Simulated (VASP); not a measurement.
# Hf8Si8NO31 (a cell with a defect) in VASP: single point with PBE

Aim: the single point of Hf8Si8NO31 (a cell with a defect) with PBE.

Everything below comes from runs of VASP 6.6.1. Logs are shortened: lines on timing, memory, paths and dates and some standing lists are left out, and cuts for length are marked.

## 1. The cell of the first run

The cell holds a defect, 48 atoms: a = 8.963 Å, b = 8.963 Å, c = 8.963 Å, α = 95.71°, β = 116.76°, γ = 116.76°.

## 2. Single point, PBE

File INCAR:

```
  ALGO = Normal
  EDIFF = 1E-7
  ENCUT = 520
  GGA = PE
  ISIF = 2
  ISMEAR = 0
  LASPH = T
  LCHARG = F
  LREAL = Auto
  LWAVE = F
  NBANDS = 182
  NELECT = 304.0
  NELM = 80
  PREC = Accurate
  SIGMA = 0.01
```

File KPOINTS:

```
Automatic mesh
0
Gamma
  2 2 2
  0.5 0.5 0.5
```

File POSCAR:

```
Hf8Si8NO31
1.0
    0.0000000000     -6.6454903868     -6.0144475090
    6.6454903868      0.0000000000      6.0144475090
   -6.6454903868      0.0000000000      6.0144475090
Hf Si N O
8 8 1 31
Direct
   -0.0010524717      0.1250609592      0.6244164627
    0.5011675341      0.8746001769      0.8746001769
   -0.0010524717      0.6244164627      0.1250609592
    0.4880620565      0.3686135594      0.3686135594
   -0.0023657281      0.4995565457      0.4995565457
    0.4997941713      0.2500814184      0.7487187640
    0.0081970845      0.0103504947      0.0103504947
    0.4997941713      0.7487187640      0.2500814184
    0.5027962703      0.6269925330      0.6269925330
   -0.0002977656      0.3749529950      0.8751654107
    0.5034012536      0.1246121962      0.1246121962
   -0.0002977656      0.8751654107      0.3749529950
    0.0031897726      0.2513471805      0.2513471805
    0.4996077453     -0.0004583930      0.4994044619
    0.0005735132      0.7508950593      0.7508950593
    0.4996077453      0.4994044619     -0.0004583930
    0.1864056816      0.2490521129      0.2490521129
    0.6831436761      0.0015003364      0.4997563252
    0.1862093174      0.7532074908      0.7532074908
    0.6831436761      0.4997563252      0.0015003364
    0.5052819879      0.6321898124      0.4460427686
    0.0015972545      0.3790566401      0.6940750522
    0.5008988852      0.1266976285      0.9410585646
    0.9941571116      0.8698380094      0.1897682279
    0.3152094930      0.3168351459      0.8172652376
    0.8090429785      0.0676303903      0.0676303903
    0.3152094930      0.8172652376      0.3168351459
    0.8176442605      0.5685116328      0.5685116328
    0.5052819879      0.4460427686      0.6321898124
   -0.0058428884      0.1897682279      0.8698380094
    0.5008988852      0.9410585646      0.1266976285
    0.0015972545      0.6940750522      0.3790566401
    0.3156942598      0.6224861435      0.6224861435
    0.8156172076      0.3728740580      0.8739563442
    0.3169218295      0.1187894810      0.1187894810
    0.8156172076      0.8739563442      0.3728740580
    0.4987202061      0.6811640505      0.9972125312
   -0.0044370536      0.4328011281      0.2485553137
    0.5020461983      0.1827770330      0.5001670541
    0.0019691257      0.9337684332      0.7472901658
    0.6847651959      0.8098367210      0.8098367210
    0.1843738342      0.5563785014      0.0585339678
    0.6850355086      0.3066138730      0.3066138730
    0.1843738342      0.0585339678      0.5563785014
   -0.0044370536      0.2485553137      0.4328011281
    0.4987202061      0.9972125312      0.6811640505
    0.0019691257      0.7472901658      0.9337684332
    0.5020461983      0.5001670541      0.1827770330
```

Potentials or basis: VASP PAW PBE potentials, release 64 (Hf_pv, Si, N, O).

The run is started by

```console
$ cat potpaw_PBE.64/Hf_pv/POTCAR potpaw_PBE.64/Si/POTCAR potpaw_PBE.64/N/POTCAR potpaw_PBE.64/O/POTCAR > POTCAR
$ mpirun -np 1 vasp_std > vasp.out
```

OUTCAR:

```text
EDIFF = 1E-7
   ENCUT = 520
   GGA = PE
   ISIF = 2
   ISMEAR = 0
   LASPH = T
   LREAL = Auto
   NELECT = 304.0
   NELM = 80
   PREC = Accurate

 ion  position               nearest neighbor table
   1  0.999  0.125  0.624-  45 2.13  40 2.13  18 2.14  25 2.14  30 2.24  36 2.27  44 2.29  22 2.29
                            10 3.01  12 3.01   5 3.65   8 3.65   6 3.66   7 3.68
   2  0.501  0.875  0.875-  26 2.10  19 2.14  37 2.14  46 2.14  41 2.24  33 2.28  23 2.28  31 2.28
                             9 2.99  11 2.99   7 3.66   6 3.66   8 3.66   5 3.66
   3  0.999  0.624  0.125-  38 2.13  47 2.13  20 2.14  27 2.14  24 2.24  34 2.27  42 2.29  32 2.29
                            12 3.01  10 3.01   5 3.65   6 3.65   8 3.66   7 3.68
   4  0.488  0.369  0.369-  17 2.04  39 2.15  48 2.15  28 2.23  35 2.28  29 2.31  21 2.31  43 2.33
                             9 3.02  11 3.03   7 3.49   6 3.64   8 3.64   5 3.70
   5  0.998  0.500  0.500-  43 2.12  32 2.14  22 2.14  33 2.16  28 2.26  38 2.26  45 2.26  19 2.29
                            15 3.01  13 3.02   1 3.65   3 3.65   2 3.66   4 3.70
   6  0.500  0.250  0.749-  29 2.12  44 2.14  23 2.14  34 2.14  39 2.26  20 2.27  46 2.28  25 2.28
                            14 3.01  16 3.01   4 3.64   3 3.65   1 3.66   2 3.66
   7  0.008  0.010  0.010-  35 2.12  30 2.15  24 2.15  17 2.15  41 2.20  26 2.30  40 2.36  47 2.36
                            13 2.93  15 3.08   4 3.49   2 3.66   1 3.68   3 3.68
   8  0.500  0.749  0.250-  21 2.12  42 2.14  31 2.14  36 2.14  48 2.26  18 2.27  37 2.28  27 2.28
                            16 3.01  14 3.01   4 3.64   1 3.65   3 3.66   2 3.66
   9  0.503  0.627  0.627-  21 1.64  29 1.64  41 1.64  33 1.64   2 2.99   4 3.02
  10  1.000  0.375  0.875-  30 1.63  22 1.63  34 1.64  42 1.64   1 3.01   3 3.01
  11  0.503  0.125  0.125-  35 1.63  43 1.63  23 1.64  31 1.64   2 2.99   4 3.03
  12  1.000  0.875  0.375-  24 1.63  32 1.63  36 1.64  44 1.64   3 3.01   1 3.01
  13  0.003  0.251  0.251-  26 1.66  38 1.66  45 1.66  17 1.66   7 2.93   5 3.02
  14  0.500  1.000  0.499-  39 1.63  46 1.63  18 1.64  27 1.64   6 3.01   8 3.01
[... 32 lines left out ...]
  47  0.002  0.747  0.934-  15 1.64   3 2.13   7 2.36
  48  0.502  0.500  0.183-  16 1.63   4 2.15   8 2.26

  LATTYP: Found a body centered tetragonal cell.
 ALAT       =     9.3981426336
 C/A-ratio  =     1.2799225854

  Lattice vectors:

 A1 = (  -6.6454903868,   0.0000000000,  -6.0144475090)
 A2 = (   6.6454903868,   0.0000000000,  -6.0144475090)
 A3 = (   0.0000000000,  -6.6454903868,   6.0144475090)

Analysis of symmetry for initial positions (statically):
=====================================================================
 Subroutine PRICEL returns:
 Original cell was already a primitive cell.

 Routine SETGRP: Setting up the symmetry group for a
 body centered tetragonal supercell.

 Subroutine GETGRP returns: Found  2 space group operations
 (whereof  2 operations were pure point group operations)
 out of a pool of 16 trial point group operations.

The static configuration has the point symmetry C_1h.

Analysis of symmetry for dynamics (positions and initial velocities):
=====================================================================
 Subroutine PRICEL returns:
 Original cell was already a primitive cell.

 Routine SETGRP: Setting up the symmetry group for a
 body centered tetragonal supercell.

 Subroutine GETGRP returns: Found  2 space group operations
 (whereof  2 operations were pure point group operations)
 out of a pool of 16 trial point group operations.

The dynamic configuration has the point symmetry C_1h.

 Subroutine INISYM returns: Found  2 space group operations
 (whereof  2 operations are pure point group operations),
 and found     1 'primitive' translations

----------------------------------------------------------------------------------------

                                     Primitive cell

  volume of cell :     531.2266

  direct lattice vectors                    reciprocal lattice vectors
     0.000000000 -6.645490387 -6.014447509     0.000000000 -0.150477985  0.000000000
     6.645490387  0.000000000  6.014447509     0.075238992 -0.075238992  0.083133155
    -6.645490387  0.000000000  6.014447509    -0.075238992 -0.075238992  0.083133155

  length of vectors
     8.963041968  8.963041968  8.963041968     0.150477985  0.135029380  0.135029380

  position of ions in fractional coordinates (direct lattice)
     0.998947528  0.125060959  0.624416463
     0.501167534  0.874600177  0.874600177
     0.998947528  0.624416463  0.125060959
     0.488062056  0.368613559  0.368613559
     0.997634272  0.499556546  0.499556546
     0.499794171  0.250081418  0.748718764
[... 40 lines left out ...]
     0.001969126  0.747290166  0.933768433
     0.502046198  0.500167054  0.182777033

  ion indices of the primitive-cell ions
   primitive index   ion index
                 1           1
                 2           2
                 3           3
                 4           4
                 5           5
                 6           6
[... 40 lines left out ...]
                47          47
                48          48

----------------------------------------------------------------------------------------

 KPOINTS: Automatic mesh

Automatic generation of k-mesh.
 Grid dimensions read from file:
 generate k-points for:    2    2    2

 Generating k-lattice:

  Cartesian coordinates                     Fractional coordinates (reciprocal lattice)
     0.000000000 -0.075238992  0.000000000     0.500000000  0.000000000  0.000000000
     0.037619496 -0.037619496  0.041566578     0.000000000  0.500000000  0.000000000
    -0.037619496 -0.037619496  0.041566578     0.000000000  0.000000000  0.500000000

  Length of vectors
     0.075238992  0.067514690  0.067514690

  Shift w.r.t. Gamma in fractional coordinates (k-lattice)
     0.500000000  0.500000000  0.500000000

 Subroutine IBZKPT returns following result:
 ===========================================

 Found      3 irreducible k-points:

 Following reciprocal coordinates:
            Coordinates               Weight
  0.250000  0.250000  0.250000      2.000000
 -0.250000  0.250000  0.250000      2.000000
  0.250000 -0.250000  0.250000      4.000000
   k-points           NKPTS =      3   k-points in BZ     NKDIM =      3   number of bands    NBANDS=    182
   number of dos      NEDOS =    301   number of ions     NIONS =     48
   total plane-waves  NPLWV = 343000
   dimension x,y,z NGX =    70 NGY =   70 NGZ =   70
   dimension x,y,z NGXF=   140 NGYF=  140 NGZF=  140
   ions per type =               8   8   1  31
   NGX,Y,Z   is equivalent  to a cutoff of  12.98, 12.98, 12.98 a.u.
   NGXF,Y,Z  is equivalent  to a cutoff of  25.97, 25.97, 25.97 a.u.
 SYSTEM =  unknown system
   PREC   = accura    normal or accurate (medium, high low for compatibility)
   ISTART =      0    job   : 0-new  1-cont  2-samecut
   ICHARG =      2    charge: 1-file 2-atom 10-const
   ISPIN  =      1    spin polarized calculation?
   LNONCOLLINEAR =      F non collinear calculations
   LSORBIT =      F    spin-orbit coupling
   LASPH  =      T    aspherical Exc in radial PAW
   ENCUT  =  520.0 eV  38.22 Ry    6.18 a.u.  16.67 16.67 16.67*2*pi/ulx,y,z
   NELM   =     80;   NELMIN=  2; NELMDL= -5     # of ELM steps
   EDIFF  = 0.1E-06   stopping-criterion for ELM
   LREAL  =      T    real-space projection
   EDIFFG = 0.1E-05   stopping-criterion for IOM
   NSW    =      0    number of steps for IOM
   IBRION =     -1    ionic relax: 0-MD 1-quasi-New 2-CG
   NFREE  =      0    steps in history (QN), initial steepest desc. (CG)
   ISIF   =      2    stress and relaxation
   ISYM   =      2    0-nonsym 1-usesym 2-fastsym
   POTIM  = 0.5000    time-step for ionic-motion
   TEBEG  =    0.0;   TEEND  =   0.0 temperature during run
   PSTRESS=    0.0 pullay stress
   NELECT =     304.0000    total number of electrons
   NUPDOWN=      -1.0000    fix difference up-down
   EMIN   =  10.00;   EMAX   =-10.00  energy-range for DOS
   EFERMI =   0.00;   METHOD = LEGACY
   ISMEAR =     0;   SIGMA  =   0.01  broadening in eV -4-tet -1-fermi 0-gaus
   EFERMI_NEDOS =   21; number of points for ismear=-14 and -15
   IALGO  =     38    algorithm
   IMIX   =      4    mixing-type and parameters
     AMIX     =   0.40;   BMIX     =  1.00
     AMIX_MAG =   1.60;   BMIX_MAG =  1.00
  volume/ion in A,a.u.               =      11.07        74.69
  Fermi-wavevector in a.u.,A,eV,Ry     =   1.359167  2.568453 25.134510  1.847334
  Thomas-Fermi vector in A             =   2.485938
   LORBIT       =      0    0 simple, 1 ext, 2 COOP (PROOUT), +10 PAW based schemes
   GGA     = PE    functional components
   LHFCALC =     F    Hartree Fock is set to
   AEXX    =    0.0000 exact exchange contribution
   IVDW    =     0    specifies the selected vdW correction
   LEPSILON=     F    determine dielectric tensor
   LRPA    =     F    only Hartree local field effects (RPA)
 non-spin polarized calculation
 Gauss-broadening in eV      SIGMA  =   0.01
  energy-cutoff  :      520.00
  volume of cell :      531.23
 maximum number of plane-waves:     14292
 NGX is ok and might be reduce to    70
   NGX = 33   NGY = 33   NGZ = 33

 number of electron     304.0000026 magnetization

 Free energy of the ion-electron system (eV)
  ---------------------------------------------------
  ext. energy  EPLUGINS =         0.00000000
  ---------------------------------------------------
  free energy    TOTEN  =      -428.59512350 eV

  energy without entropy =     -428.59512350  energy(sigma->0) =     -428.59512350

 E-fermi :   4.2472     XC(G=0): -10.9710

 val. band max:        4.1074880145   @ k =  -0.2500   0.2500   0.2500
 cond. band min:       8.2401385144   @ k =  -0.2500   0.2500   0.2500
 fundamental gap:      4.1326504999
 Fermi energy:         4.2472076184

 k-point     1 :       0.2500    0.2500    0.2500
  band No.  band energies     occupation
      1     -26.5248      2.00000
      2     -26.5039      2.00000
      3     -26.4965      2.00000
      4     -26.4929      2.00000
      5     -26.4760      2.00000
      6     -26.4675      2.00000
[... 490 lines left out ...]
    163       9.3143      0.00000
    164       9.4068      0.00000
 [bands above 164 left out]

------------------------ aborting loop because EDIFF is reached ----------------------------------------

  FORCE on cell =-STRESS in cart. coord.  units (eV):
  Direction    XX          YY          ZZ          XY          YZ          ZX
  --------------------------------------------------------------------------------------
  -------------------------------------------------------------------------------------
  Total        6.3713566      6.7650841      7.5711554      0.0000000      1.6303383      0.0000000
  in kB       19.2159867     20.4034673     22.8345753      0.0000000      4.9170940      0.0000000
  external PRESSURE =      20.8180098 kB  Pullay stress =       0.0000000 kB

 VOLUME and BASIS-vectors are now :
 -----------------------------------------------------------------------------
  energy-cutoff  :      520.00
  volume of cell :      531.23
      direct lattice vectors                 reciprocal lattice vectors
     0.000000000 -6.645490387 -6.014447509     0.000000000 -0.150477985  0.000000000
     6.645490387  0.000000000  6.014447509     0.075238992 -0.075238992  0.083133155
    -6.645490387  0.000000000  6.014447509    -0.075238992 -0.075238992  0.083133155

 POSITION                                       TOTAL-FORCE (eV/Angst)
 -----------------------------------------------------------------------------------
     -3.31846     -6.63850     -1.50042        -0.007375      0.004050      0.007768
      0.00000     -3.33050      7.50623        -0.000000     -0.016560     -0.001415
      3.31846     -6.63850     -1.50042         0.007375      0.004050      0.007768
      0.00000     -3.24341      1.49859        -0.000000      0.009286     -0.012448
      0.00000     -6.62977      0.00889        -0.000000      0.010186     -0.010917
     -3.31369     -3.32138      3.00125         0.005884     -0.007256     -0.002633
[... 40 lines left out ...]
     -1.23924     -0.01309     10.09880        -0.138848      0.001114      0.109284
      2.10921     -3.33634      1.08800        -0.121811      0.007643      0.137877
 -----------------------------------------------------------------------------------
    total drift:                                0.000001      0.037588      0.018371

  FREE ENERGIE OF THE ION-ELECTRON SYSTEM (eV)
  ---------------------------------------------------
  free  energy   TOTEN  =      -428.5951235019 eV

  energy  without entropy=     -428.5951235019  energy(sigma->0) =     -428.59512350
```

Wall time 26 min (1 thread of Oxide Virtual Turin-like, shared host); peak memory 0.78 GiB.

What came out:

```yaml
Free_energy: -428.5951 eV
Largest_force: 0.195 eV/Å
```

Forces in eV/Å, atoms in the order of the input:
```
Hf  -0.007  0.004  0.008
Hf   0.000 -0.017 -0.001
Hf   0.007  0.004  0.008
Hf   0.000  0.009 -0.012
Hf   0.000  0.010 -0.011
Hf   0.006 -0.007 -0.003
Hf   0.000 -0.027  0.034
Hf  -0.006 -0.007 -0.003
Si   0.000  0.000 -0.009
Si  -0.004  0.001  0.007
Si   0.000  0.002 -0.006
Si   0.004  0.001  0.007
Si   0.000 -0.034 -0.039
Si   0.000  0.000  0.000
Si   0.000 -0.006  0.002
Si   0.000  0.000  0.000
N    0.000 -0.072 -0.107
O   -0.004 -0.131 -0.137
O    0.000 -0.128 -0.122
O    0.004 -0.131 -0.137
O    0.137  0.010 -0.124
O    0.133  0.004 -0.132
O    0.127  0.002 -0.128
O    0.115 -0.006 -0.138
O    0.002  0.128 -0.134
O    0.000  0.133 -0.120
O   -0.002  0.128 -0.134
O    0.000  0.100 -0.134
O   -0.137  0.010 -0.124
O   -0.115 -0.006 -0.138
O   -0.127  0.002 -0.128
O   -0.133  0.004 -0.132
O    0.000  0.123  0.134
O    0.003  0.129  0.132
O    0.000  0.137  0.138
O   -0.003  0.129  0.132
O    0.133 -0.005  0.136
O    0.113  0.002  0.128
O    0.122  0.008  0.138
O    0.139  0.001  0.109
O    0.000 -0.101  0.143
O    0.003 -0.130  0.130
O    0.000 -0.148  0.125
O   -0.003 -0.130  0.130
O   -0.113  0.002  0.128
O   -0.133 -0.005  0.136
O   -0.139  0.001  0.109
O   -0.122  0.008  0.138
```

Caveat: the cell carries a net charge on a neutralising background, which shifts energy and pressure; the cell is charged against a uniform background, so pressure and absolute levels hang on convention; spin-orbit coupling is left out, which moves the levels of the heavy elements.
